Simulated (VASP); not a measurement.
# CaZn13 (CaZn13 (Fm-3c)) (Fm-3c) in VASP: single point with LDA

Aim: the single point of CaZn13 (CaZn13 (Fm-3c)) with LDA.

All numbers are computed with VASP 6.6.1; they aren't measurements. Logs are shortened: lines on timing, memory, paths and dates and some standing lists are left out, and cuts for length are marked.

**1. The cell of the first run**

Symmetry: Fm-3c, No. 226, cubic system. The conventional cell has a = 11.797 Å, b = 11.797 Å, c = 11.797 Å, α = 90.00°, β = 90.00°, γ = 90.00°. Within 4.5 Å of Ca (site symmetry 432) lie 24 Zn at 3.42 Å. Within 3.2 Å of Zn (site symmetry m) lie 10 Zn at 2.46 to 2.84 Å. Within 3.4 Å of Zn (site symmetry m-3) lie 12 Zn at 2.55 Å.

**2. Single point, LDA**

File INCAR:

```
  ALGO = Normal
  EDIFF = 1E-6
  ENCUT = 520
  ISIF = 2
  ISMEAR = -1
  KPAR = 4
  LASPH = T
  LCHARG = F
  LREAL = Auto
  LWAVE = F
  NBANDS = 186
  NELM = 80
  PREC = Accurate
  SIGMA = 0.05
```

File KPOINTS:

```
k-points
0
Gamma
  6 6 6
```

File POSCAR:

```
CaZn13
1.0
    0.0000000000      5.8983044213      5.8983044213
    5.8983044213      0.0000000000      5.8983044213
    5.8983044213      5.8983044213      0.0000000000
Ca Zn
2 26
Direct
    0.2500000000      0.2500000000      0.2500000000
    0.7500000000      0.7500000000      0.7500000000
    0.1997997333      0.8002002667      0.5592573742
    0.0592573742      0.6997997333      0.9407426258
    0.5592573742      0.8002002667      0.4407426258
    0.4407426258      0.8002002667      0.1997997333
    0.1997997333      0.4407426258      0.8002002667
    0.9407426258      0.6997997333      0.3002002667
    0.4407426258      0.1997997333      0.5592573742
    0.0592573742      0.9407426258      0.3002002667
    0.8002002667      0.4407426258      0.5592573742
    0.3002002667      0.6997997333      0.0592573742
    0.6997997333      0.3002002667      0.9407426258
    0.6997997333      0.9407426258      0.0592573742
    0.6997997333      0.0592573742      0.3002002667
    0.5592573742      0.1997997333      0.8002002667
    0.5592573742      0.4407426258      0.1997997333
    0.3002002667      0.9407426258      0.6997997333
    0.3002002667      0.0592573742      0.9407426258
    0.1997997333      0.5592573742      0.4407426258
    0.0592573742      0.3002002667      0.6997997333
    0.4407426258      0.5592573742      0.8002002667
    0.9407426258      0.0592573742      0.6997997333
    0.8002002667      0.5592573742      0.1997997333
    0.9407426258      0.3002002667      0.0592573742
    0.8002002667      0.1997997333      0.4407426258
    0.0000000000      0.0000000000      0.0000000000
    0.5000000000      0.5000000000      0.5000000000
```

Potentials or basis: VASP PAW LDA potentials, release 64 (Ca_sv, Zn).

Run with:

```console
$ cat potpaw_LDA.64/Ca_sv/POTCAR potpaw_LDA.64/Zn/POTCAR > POTCAR
$ mpirun -np 4 vasp_std > vasp.out
```

OUTCAR:

```text
EDIFF = 1E-6
   ENCUT = 520
   ISIF = 2
   ISMEAR = -1
   LASPH = T
   LREAL = Auto
   NELM = 80
   PREC = Accurate

 ion  position               nearest neighbor table
   1  0.250  0.250  0.250-
   2  0.750  0.750  0.750-
   3  0.200  0.800  0.559-  10 2.46  23 2.46  28 2.55   4 2.61  18 2.61  20 2.65   7 2.65   5 2.65
                             6 2.65  22 2.84
   4  0.059  0.700  0.941-   7 2.46  24 2.46  27 2.55   3 2.61  22 2.61  14 2.65  12 2.65   8 2.65
                            23 2.65  18 2.84
   5  0.559  0.800  0.441-  15 2.46  18 2.46  28 2.55  14 2.61   8 2.61   6 2.65  11 2.65  22 2.65
                             3 2.65  24 2.84
   6  0.441  0.800  0.200-  14 2.46  19 2.46  28 2.55  12 2.61  10 2.61   5 2.65   3 2.65  24 2.65
                            17 2.65  20 2.84
   7  0.200  0.441  0.800-   4 2.46  25 2.46  28 2.55  19 2.61  21 2.61  22 2.65   3 2.65  20 2.65
                            16 2.65   9 2.84
   8  0.941  0.700  0.300-  11 2.46  20 2.46  27 2.55  24 2.61   5 2.61  10 2.65   4 2.65  12 2.65
                            15 2.65  14 2.84
   9  0.441  0.200  0.559-  15 2.46  18 2.46  28 2.55  21 2.61  19 2.61  16 2.65  20 2.65  26 2.65
                            17 2.65   7 2.84
  10  0.059  0.941  0.300-   3 2.46  26 2.46  27 2.55   6 2.61  20 2.61   8 2.65  25 2.65  19 2.65
                            15 2.65  12 2.84
  11  0.800  0.441  0.559-   8 2.46  21 2.46  28 2.55  23 2.61  13 2.61  26 2.65   5 2.65  22 2.65
                            24 2.65  16 2.84
  12  0.300  0.700  0.059-  17 2.46  22 2.46  27 2.55   6 2.61  20 2.61   4 2.65   8 2.65  18 2.65
                            19 2.65  10 2.84
  13  0.700  0.300  0.941-  17 2.46  22 2.46  27 2.55  16 2.61  11 2.61  25 2.65  14 2.65  15 2.65
                            21 2.65  23 2.84
[... 9 lines left out ...]
                            21 2.65   4 2.84
  19  0.300  0.059  0.941-   6 2.46  16 2.46  27 2.55   7 2.61   9 2.61  25 2.65  18 2.65  10 2.65
                            12 2.65  21 2.84
  20  0.200  0.559  0.441-   8 2.46  21 2.46  28 2.55  10 2.61  12 2.61   3 2.65   9 2.65   7 2.65
                            17 2.65   6 2.84
  21  0.059  0.300  0.700-  11 2.46  20 2.46  27 2.55   9 2.61   7 2.61  23 2.65  18 2.65  25 2.65
                            13 2.65  19 2.84
  22  0.441  0.559  0.800-  12 2.46  13 2.46  28 2.55  18 2.61   4 2.61   7 2.65  16 2.65   5 2.65
                            11 2.65   3 2.84
  23  0.941  0.059  0.700-   3 2.46  26 2.46  27 2.55  11 2.61  16 2.61  21 2.65  14 2.65   4 2.65
                            18 2.65  13 2.84
  24  0.800  0.559  0.200-   4 2.46  25 2.46  28 2.55   8 2.61  14 2.61  17 2.65   6 2.65  26 2.65
                            11 2.65   5 2.84
  25  0.941  0.300  0.059-   7 2.46  24 2.46  27 2.55  26 2.61  17 2.61  19 2.65  13 2.65  21 2.65
                            10 2.65  15 2.84
  26  0.800  0.200  0.441-  10 2.46  23 2.46  28 2.55  25 2.61  15 2.61  11 2.65  24 2.65  16 2.65
                             9 2.65  17 2.84
  27  0.000  0.000  0.000-   4 2.55   8 2.55  10 2.55  12 2.55  13 2.55  14 2.55  15 2.55  18 2.55
                            19 2.55  21 2.55  23 2.55  25 2.55
  28  0.500  0.500  0.500-   3 2.55   5 2.55   6 2.55   7 2.55   9 2.55  11 2.55  16 2.55  17 2.55
                            20 2.55  22 2.55  24 2.55  26 2.55

  LATTYP: Found a face centered cubic cell.
 ALAT       =    11.7966088426

  Lattice vectors:

 A1 = (   0.0000000000,   5.8983044213,   5.8983044213)
 A2 = (   5.8983044213,   0.0000000000,   5.8983044213)
 A3 = (   5.8983044213,   5.8983044213,   0.0000000000)

Analysis of symmetry for initial positions (statically):
=====================================================================
 Subroutine PRICEL returns:
 Original cell was already a primitive cell.

 Routine SETGRP: Setting up the symmetry group for a
 face centered cubic supercell.

 Subroutine GETGRP returns: Found 48 space group operations
 (whereof 24 operations were pure point group operations)
 out of a pool of 48 trial point group operations.

The static configuration has the point symmetry T_h .
 The point group associated with its full space group is O_h .

Analysis of symmetry for dynamics (positions and initial velocities):
=====================================================================
 Subroutine PRICEL returns:
 Original cell was already a primitive cell.

 Routine SETGRP: Setting up the symmetry group for a
 face centered cubic supercell.

 Subroutine GETGRP returns: Found 48 space group operations
 (whereof 24 operations were pure point group operations)
 out of a pool of 48 trial point group operations.

The dynamic configuration has the point symmetry T_h .
 The point group associated with its full space group is O_h .

 Subroutine INISYM returns: Found 48 space group operations
 (whereof 24 operations are pure point group operations),
 and found     1 'primitive' translations

----------------------------------------------------------------------------------------

                                     Primitive cell

  volume of cell :     410.4040

  direct lattice vectors                    reciprocal lattice vectors
     0.000000000  5.898304421  5.898304421    -0.084770124  0.084770124  0.084770124
     5.898304421  0.000000000  5.898304421     0.084770124 -0.084770124  0.084770124
     5.898304421  5.898304421  0.000000000     0.084770124  0.084770124 -0.084770124

  length of vectors
     8.341462108  8.341462108  8.341462108     0.146826163  0.146826163  0.146826163

  position of ions in fractional coordinates (direct lattice)
     0.250000000  0.250000000  0.250000000
     0.750000000  0.750000000  0.750000000
     0.199799733  0.800200267  0.559257374
     0.059257374  0.699799733  0.940742626
     0.559257374  0.800200267  0.440742626
     0.440742626  0.800200267  0.199799733
[... 20 lines left out ...]
     0.000000000  0.000000000  0.000000000
     0.500000000  0.500000000  0.500000000

  ion indices of the primitive-cell ions
   primitive index   ion index
                 1           1
                 2           2
                 3           3
                 4           4
                 5           5
                 6           6
[... 20 lines left out ...]
                27          27
                28          28

----------------------------------------------------------------------------------------

 KPOINTS: k-points

Automatic generation of k-mesh.
 Grid dimensions read from file:
 generate k-points for:    6    6    6

 Generating k-lattice:

  Cartesian coordinates                     Fractional coordinates (reciprocal lattice)
    -0.014128354  0.014128354  0.014128354     0.166666667  0.000000000  0.000000000
     0.014128354 -0.014128354  0.014128354     0.000000000  0.166666667  0.000000000
     0.014128354  0.014128354 -0.014128354     0.000000000  0.000000000  0.166666667

  Length of vectors
     0.024471027  0.024471027  0.024471027

  Shift w.r.t. Gamma in fractional coordinates (k-lattice)
     0.000000000  0.000000000  0.000000000

 Subroutine IBZKPT returns following result:
 ===========================================

 Found     16 irreducible k-points:

 Following reciprocal coordinates:
            Coordinates               Weight
  0.000000  0.000000  0.000000      1.000000
  0.166667  0.000000  0.000000      8.000000
  0.333333  0.000000  0.000000      8.000000
  0.500000  0.000000  0.000000      4.000000
  0.166667  0.166667  0.000000      6.000000
  0.333333  0.166667  0.000000     24.000000
[... 8 lines left out ...]
 -0.333333  0.333333  0.166667     24.000000
 -0.333333  0.500000  0.166667     12.000000
   k-points           NKPTS =     16   k-points in BZ     NKDIM =     16   number of bands    NBANDS=    186
   number of dos      NEDOS =    301   number of ions     NIONS =     28
   total plane-waves  NPLWV = 262144
   dimension x,y,z NGX =    64 NGY =   64 NGZ =   64
   dimension x,y,z NGXF=   128 NGYF=  128 NGZF=  128
   ions per type =               2  26
   NGX,Y,Z   is equivalent  to a cutoff of  12.76, 12.76, 12.76 a.u.
   NGXF,Y,Z  is equivalent  to a cutoff of  25.51, 25.51, 25.51 a.u.
 SYSTEM =  unknown system
   PREC   = accura    normal or accurate (medium, high low for compatibility)
   ISTART =      0    job   : 0-new  1-cont  2-samecut
   ICHARG =      2    charge: 1-file 2-atom 10-const
   ISPIN  =      1    spin polarized calculation?
   LNONCOLLINEAR =      F non collinear calculations
   LSORBIT =      F    spin-orbit coupling
   LASPH  =      T    aspherical Exc in radial PAW
   ENCUT  =  520.0 eV  38.22 Ry    6.18 a.u.  15.51 15.51 15.51*2*pi/ulx,y,z
   NELM   =     80;   NELMIN=  2; NELMDL= -5     # of ELM steps
   EDIFF  = 0.1E-05   stopping-criterion for ELM
   LREAL  =      T    real-space projection
   EDIFFG = 0.1E-04   stopping-criterion for IOM
   NSW    =      0    number of steps for IOM
   IBRION =     -1    ionic relax: 0-MD 1-quasi-New 2-CG
   NFREE  =      0    steps in history (QN), initial steepest desc. (CG)
   ISIF   =      2    stress and relaxation
   ISYM   =      2    0-nonsym 1-usesym 2-fastsym
   POTIM  = 0.5000    time-step for ionic-motion
   TEBEG  =    0.0;   TEEND  =   0.0 temperature during run
   PSTRESS=    0.0 pullay stress
   NELECT =     332.0000    total number of electrons
   NUPDOWN=      -1.0000    fix difference up-down
   EMIN   =  10.00;   EMAX   =-10.00  energy-range for DOS
   EFERMI =   0.00;   METHOD = LEGACY
   ISMEAR =    -1;   SIGMA  =   0.05  broadening in eV -4-tet -1-fermi 0-gaus
   EFERMI_NEDOS =   21; number of points for ismear=-14 and -15
   IALGO  =     38    algorithm
   IMIX   =      4    mixing-type and parameters
     AMIX     =   0.40;   BMIX     =  1.00
     AMIX_MAG =   1.60;   BMIX_MAG =  1.00
  volume/ion in A,a.u.               =      14.66        98.91
  Fermi-wavevector in a.u.,A,eV,Ry     =   1.525400  2.882588 31.658641  2.326844
  Thomas-Fermi vector in A             =   2.633575
   LORBIT       =      0    0 simple, 1 ext, 2 COOP (PROOUT), +10 PAW based schemes
   GGA     = CA    functional components
   LHFCALC =     F    Hartree Fock is set to
   AEXX    =    0.0000 exact exchange contribution
   IVDW    =     0    specifies the selected vdW correction
   LEPSILON=     F    determine dielectric tensor
   LRPA    =     F    only Hartree local field effects (RPA)
 non-spin polarized calculation
  energy-cutoff  :      520.00
  volume of cell :      410.40
 maximum number of plane-waves:     11085
 NGX is ok and might be reduce to    64
   NGX = 31   NGY = 31   NGZ = 31

 number of electron     332.0000091 magnetization

 Free energy of the ion-electron system (eV)
  ---------------------------------------------------
  ext. energy  EPLUGINS =         0.00000000
  ---------------------------------------------------
  free energy    TOTEN  =       -58.15359672 eV

  energy without entropy =      -58.11249391  energy(sigma->0) =      -58.13304531

 E-fermi :   3.7185     XC(G=0): -12.0206

 val. band max:        3.7087115860   @ k =   0.5000   0.5000   0.0000
 cond. band min:       3.7362749085   @ k =  -0.3333   0.1667   0.0000
 fundamental gap:      0.0275633225
 Fermi energy:         3.7185213686

 k-point     1 :       0.0000    0.0000    0.0000
  band No.  band energies     occupation
      1     -37.2838      2.00000
      2     -37.2837      2.00000
      3     -18.6009      2.00000
      4     -18.6009      2.00000
      5     -18.6009      2.00000
      6     -18.5997      2.00000
[... 2885 lines left out ...]
    177       6.3794      0.00000
    178       6.5898      0.00000
 [bands above 178 left out]

------------------------ aborting loop because EDIFF is reached ----------------------------------------

  FORCE on cell =-STRESS in cart. coord.  units (eV):
  Direction    XX          YY          ZZ          XY          YZ          ZX
  --------------------------------------------------------------------------------------
  -------------------------------------------------------------------------------------
  Total        1.6270292      1.6270292      1.6270292     -0.0000000      0.0000000     -0.0000000
  in kB        6.3517644      6.3517644      6.3517644     -0.0000000      0.0000000     -0.0000000
  external PRESSURE =       6.3517644 kB  Pullay stress =       0.0000000 kB

 VOLUME and BASIS-vectors are now :
 -----------------------------------------------------------------------------
  energy-cutoff  :      520.00
  volume of cell :      410.40
      direct lattice vectors                 reciprocal lattice vectors
     0.000000000  5.898304421  5.898304421    -0.084770124  0.084770124  0.084770124
     5.898304421  0.000000000  5.898304421     0.084770124 -0.084770124  0.084770124
     5.898304421  5.898304421  0.000000000     0.084770124  0.084770124 -0.084770124

 POSITION                                       TOTAL-FORCE (eV/Angst)
 -----------------------------------------------------------------------------------
      2.94915      2.94915      2.94915        -0.000000      0.000000     -0.000000
      8.84746      8.84746      8.84746        -0.000000      0.000000      0.000000
      8.01850      4.47715      5.89830         0.003902     -0.003240     -0.000000
      9.67642      5.89830      4.47715        -0.003902      0.000000     -0.003240
      7.31946      5.89830      8.01850         0.003240      0.000000      0.003902
      5.89830      3.77811      7.31946        -0.000000     -0.003902      0.003240
[... 20 lines left out ...]
      0.00000      0.00000      0.00000        -0.000000     -0.000000     -0.000000
      5.89830      5.89830      5.89830        -0.000000      0.000000      0.000000
 -----------------------------------------------------------------------------------
    total drift:                               -0.000000     -0.000000     -0.000000

  FREE ENERGIE OF THE ION-ELECTRON SYSTEM (eV)
  ---------------------------------------------------
  free  energy   TOTEN  =       -58.1535967167 eV

  energy  without entropy=      -58.1124939120  energy(sigma->0) =      -58.13304531
```

It took 13 min on 4 MPI ranks of AMD EPYC 9R45 (Zen 5), shared host; peak memory 0.93 GiB.

Results:

- Free energy: -58.1536 eV
- Pressure: 0.6 GPa
- Largest force: 0.005 eV/Å
- Band gap on the k mesh: zero (band 166 reaches 4.37 eV, above the bottom of band 167 at 3.42 eV)

Forces in eV/Å, atoms in the order of the input:
```
Ca   0.000  0.000  0.000
Ca   0.000  0.000  0.000
Zn   0.004 -0.003  0.000
Zn  -0.004  0.000 -0.003
Zn   0.003  0.000  0.004
Zn   0.000 -0.004  0.003
Zn   0.003  0.000 -0.004
Zn   0.000  0.003 -0.004
Zn  -0.003  0.000 -0.004
Zn   0.003  0.004  0.000
Zn   0.000  0.004  0.003
Zn  -0.003  0.004  0.000
Zn   0.003 -0.004  0.000
Zn   0.000 -0.003 -0.004
Zn   0.004  0.000 -0.003
Zn   0.000  0.004 -0.003
Zn  -0.004 -0.003  0.000
Zn  -0.004  0.000  0.003
Zn   0.000  0.003  0.004
Zn   0.000 -0.004 -0.003
Zn   0.000 -0.003  0.004
Zn   0.004  0.003  0.000
Zn  -0.003 -0.004  0.000
Zn  -0.003  0.000  0.004
Zn   0.004  0.000  0.003
Zn  -0.004  0.003  0.000
Zn   0.000  0.000  0.000
Zn   0.000  0.000  0.000
```
